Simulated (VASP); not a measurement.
A run of VASP 6.6.1:

INCAR

```
SYSTEM = CeBPt3
PREC     = Accurate       ! precision mode
ENCUT    = 520            ! plane-wave cutoff, eV
EDIFF    = 1E-6           ! SCF threshold, eV
ISMEAR   = 0              ! smearing method
SIGMA    = 0.015          ! smearing width, eV
LREAL    = .False.        ! projectors in reciprocal space
LASPH    = .True.         ! aspherical terms in the spheres
NELM     = 120            ! most SCF steps
ALGO     = Fast           ! electronic algorithm
ISIF     = 2              ! what is computed and relaxed
LWAVE    = .False.        ! write WAVECAR
LCHARG   = .True.         ! write CHGCAR
ISPIN    = 2              ! spin polarisation
MAGMOM   = 0 0 0 1 0      ! initial moments
LORBIT   = 11             ! projections on sites
LMAXMIX  = 6              ! l up to which the mixer works
GGA      = PE             ! functional
LELF     = .True.         ! ELF
LVHAR    = .True.       
NBANDS   = 34             ! bands
```

The input KPOINTS:

```
regular mesh
0
Gamma
  7 7 5
  0 0 0
```

POSCAR

```
CeBPt3
1.0
    4.0043300000      0.0000000000      0.0000000000
    0.0000000000      4.0043300000      0.0000000000
    0.0000000000      0.0000000000      5.0754700000
Pt Ce B
3 1 1
Direct
    0.5000000000      0.0000000000      0.5209000000
    0.0000000000      0.5000000000      0.5209000000
    0.5000000000      0.5000000000      0.1201000000
    0.0000000000      0.0000000000      0.0000000000
    0.5000000000      0.5000000000      0.6800000000
```

Potentials or basis: VASP PAW PBE potentials, release 64 (Pt, Ce, B).

Run with:

```console
$ cat potpaw_PBE.64/Pt/POTCAR potpaw_PBE.64/Ce/POTCAR potpaw_PBE.64/B/POTCAR > POTCAR
$ mpirun -np 1 vasp_std > vasp.out
```

Hardware: 1 thread of Intel(R) Xeon(R) 6975P-C (Granite Rapids), on a shared host.

Problem. Estimate the wall time of this run.

Solution. It took 4 min on 1 thread of Intel(R) Xeon(R) 6975P-C (Granite Rapids) (shared host), peak memory 0.32 GiB. Counts: scf iterations 32, k points 30.
